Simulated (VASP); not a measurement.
# B2Ru: structure and properties in VASP, part 2 of 2

Aim: relax B2Ru with r2SCAN, compute its properties on that cell and hold them against experiment. The start is a cell from a database of measured crystal structures.

VASP 6.6.1; r2SCAN; plane waves and PAW (B, Ru_pv).

So far. Step 4 (Bands along the symmetry lines (r2SCAN)): There is no gap at this level. Step 5 (Density of states (r2SCAN)): The finer mesh and the other smearing move the Fermi level by -0.05 eV from the 8×5×6 run, one measure of the sampling error in the zero of the bands above. Of the states within 0.3 eV of the Fermi level, the largest shares in the PAW spheres are Ru d 60 % and B p 19 %. The relaxed cell has a, b, c = 2.875, 4.641, 4.036 Å (conventional setting).

## (6) Vibrations at Γ (r2SCAN) (continued)

The last energy, forces, stress and levels in OUTCAR belong to the last displaced cell, not to the cell of POSCAR.

This step gave:

- bands: 26
- pressure of the cell: -0.007138 GPa
- largest force of the cell: 0.05691 eV/Å

The modes at Γ (shares of kinetic energy by element, %):

```csv
mode,frequency (cm⁻¹),symmetry,B %,Ru %
1,-0.3,acoustic,18,82
2,-0.2,acoustic,18,82
3,-0.1,acoustic,18,82
4,136.1,Bg,0,100
5,207.6,Bg,2,98
6,279.8,Ag,2,98
7,423.7,Bu,87,13
8,433.2,Bu,82,18
9,459.2,Au,100,0
10,553.3,Bg,98,2
11,572.7,Bu,85,15
12,632.2,Bg,100,0
13,653.6,Bu,96,4
14,656.1,Ag,99,1
15,660.5,Bg,100,0
16,699.2,Bg,100,0
17,703.2,Ag,99,1
18,831.3,Bu,98,2
```

Displacements in mode 4 (136.1 cm⁻¹), the largest set to 1:
```
B1   0.14  0.00  0.00
B2   0.14  0.00  0.00
B3  -0.14  0.00  0.00
B4  -0.14  0.00  0.00
Ru5 -1.00  0.00  0.00
Ru6  1.00  0.00  0.00
```

Displacements in mode 9 (459.2 cm⁻¹), the largest set to 1:
```
B1  -1.00  0.00  0.00
B2   1.00  0.00  0.00
B3   1.00  0.00  0.00
B4  -1.00  0.00  0.00
Ru5  0.00  0.00  0.00
Ru6  0.00  0.00  0.00
```

The three acoustic modes lie within 0.3 cm⁻¹ of zero, and all others are real. By the characters of their eigenvectors the optical modes sort into (cm⁻¹) Raman active: Bg 136, Bg 208, Ag 280, Bg 553, Bg 632, Ag 656, Bg 661, Bg 699, Ag 703; infrared active: Bu 424, Bu 433, Bu 573, Bu 654, Bu 831; silent: Au 459. B labels carry no number here, since it depends on the setting of the axes. With a centre of inversion no mode is active in both.

## (7) Electric field gradients (r2SCAN)

Field gradients probe how far the charge around each nucleus departs from cubic symmetry; LASPH keeps the non-spherical terms inside the spheres.

INCAR reads:

```
SYSTEM = B2Ru
PREC = Accurate
ENCUT = 420
EDIFF = 1E-07
NELM = 100
ISMEAR = 0
SIGMA = 0.05
LREAL = .FALSE.
ALGO = Normal
METAGGA = R2SCAN
LASPH = .TRUE.
NBANDS = 26
LORBIT = 11
LWAVE = .FALSE.
LCHARG = .FALSE.
KPAR = 4
LEFG = .TRUE.
```

POSCAR reads:

```
B2Ru
1.0
    2.8748617088      0.0000000000      0.0000000000
    0.0000000000      4.6414754520      0.0000000000
    0.0000000000      0.0000000000      4.0355894468
B Ru
4 2
Direct
    0.0000000000      0.8032985580      0.3627339117
    0.0000000000      0.1967014420      0.3627339117
    0.5000000000      0.3032985580      0.6372660883
    0.5000000000      0.6967014420      0.6372660883
    0.0000000000      0.0000000000      0.8472097113
    0.5000000000      0.5000000000      0.1527902887
```

KPOINTS reads:

```
Automatic mesh
0
Gamma
8 5 6
0 0 0
```

PAW data sets: B and Ru_pv (PBE family, release 64).

Command:

```console
> mpirun -np 4 vasp_std
```

Wall time 29 s (4 MPI ranks of Intel Xeon 6975P-C (Granite Rapids), shared host); peak memory 0.7 GiB; 1.9 min of CPU time.

This step gave:

| Quantity | Value |
| --- | --- |
| SCF cycles | 16 |
| irreducible k-points | 60 |
| free energy (TOTEN) | -82.0866 eV |
| Fermi energy | 10.64 eV |
| pressure | -0.008747 GPa |

Electric field gradients, by row:

```
atom  Vxx (V/Å²)  Vyy (V/Å²)  Vzz (V/Å²)  asymmetry
  B1        5.57       1.461       -7.03      0.584
  B2        5.57       1.461       -7.03      0.584
  B3        5.57       1.461       -7.03      0.584
  B4        5.57       1.461       -7.03      0.584
 Ru5       -34.5      -7.781       42.28      0.632
 Ru6       -34.5      -7.781       42.28      0.632
```

The largest gradient, 42.28 V/Å², sits on Ru5 and like sites; times the quadrupole moment of a nucleus that has one, it gives the coupling that NMR and NQR see.

## (8) A single point (r2SCAN), changed input

A single point gives energy, forces and stress at these settings. Some settings are moved from the usual, to see what they do.

INCAR reads:

```
SYSTEM = B2Ru
PREC = Accurate
ENCUT = 420
EDIFF = 1E-06
NELM = 100
ISMEAR = 0
SIGMA = 0.02
LREAL = .FALSE.
ALGO = Normal
METAGGA = R2SCAN
LASPH = .FALSE.
NBANDS = 26
LORBIT = 11
LWAVE = .FALSE.
LCHARG = .FALSE.
KPAR = 4
ISIF = 2
KSPACING = 0.4
```

POSCAR is that of step 7.

Command:

```console
> mpirun -np 4 vasp_std
```

The job ended after 14 s (4 MPI ranks; peak memory 0.62 GiB; 55 s of CPU time).

The run converged; its settings lie outside those of the reference runs, so its numbers are set aside.

Against the sound run on this cell (electric field gradients (r2SCAN)) the energy at zero smearing moves by +5.4 meV an atom and the pressure by -0.11 GPa.

Settings moved from the usual: LASPH = False, SIGMA = 0.02 and KSPACING = 0.4.

The mesh holds 36 irreducible points against 60.

## (9) Results

| Item | Value |
| --- | --- |
| relaxed volume | 8.975 Å³/atom |
| relaxed conventional cell a, b, c | 2.875, 4.641, 4.036 Å |
| space group after relaxing, within 0.02 Å | Pmmn (No. 59) |
| band gap | none, a metal |
| DOS at the Fermi level | 1.05 states/eV/cell |
| highest zone-centre mode | 831 cm⁻¹ |
| largest field gradient Vzz | 42.28 V/Å² on Ru5 |

What this shows: With r2SCAN, B2Ru relaxes to 8.975 Å³/atom in space group Pmmn (held by the symmetry of the run) and comes out as a metal. Against the listed cell the volume lies under 0.05 % (a +0.3 %, b -0.1 %, c -0.2 %). Bands along the symmetry lines (r2SCAN): Of the bands kept, 4 cross the Fermi level on this path. Vibrations at Γ (r2SCAN): The highest mode in this list at Γ, 831.3 cm⁻¹, is mostly motion of B (98 % of the kinetic energy). Spin-orbit coupling is left out; it would split some degenerate bands. The k-sampling is coarse for a metal, so the Fermi level, pressures and the shape of the cell carry errors. Modes at Γ alone can't show that the crystal is stable at other wave vectors. No search among competing phases was made, and a listed structure need not be the one stable at ambient conditions. All values are for a static lattice at zero temperature.

Computed beside measured:

```
                                                       quantity  measured          r2SCAN
lattice constant a (our axis b, matched by order of length) (Å)    4.6457  4.641 (-0.1 %)
lattice constant b (our axis a, matched by order of length) (Å)    2.8657  2.875 (+0.3 %)
                                         lattice constant c (Å)    4.0462  4.036 (-0.3 %)
```

Measured values from arxiv:cond-mat/0612605 (2006).

How well it matches: The lattice constant a is off by -0.1 %: good agreement. The lattice constant b is off by +0.3 %: good agreement. The lattice constant c is off by -0.3 %: good agreement. The grades are ours: good and fair within 0.7 and 1.5 % for the lattice constant a, 0.7 and 1.5 % for the lattice constant b and 0.8 and 2 % for the lattice constant c. For lattice constants the calculation has a static lattice, without zero-point motion or thermal expansion.

[Lines on the potential files, build, host, timing and source positions are cut from VASP's logs without a mark.]

[Logs are printed without paths, hosts, clocks, repeated set-up lines and the standing remarks that a program may print on its own settings, such as how far it seeks lower states.]

[Hosts, paths, dates, database ids (printed as entryN), source tags and the programs' standing remarks are cut or masked in the printed files.]

[A measured line is paired with the nearest computed mode of its activity, which favours agreement.]

[In band tables of VASP the shares of atoms and orbitals are scaled to a sum of 1 inside the atoms' spheres.]
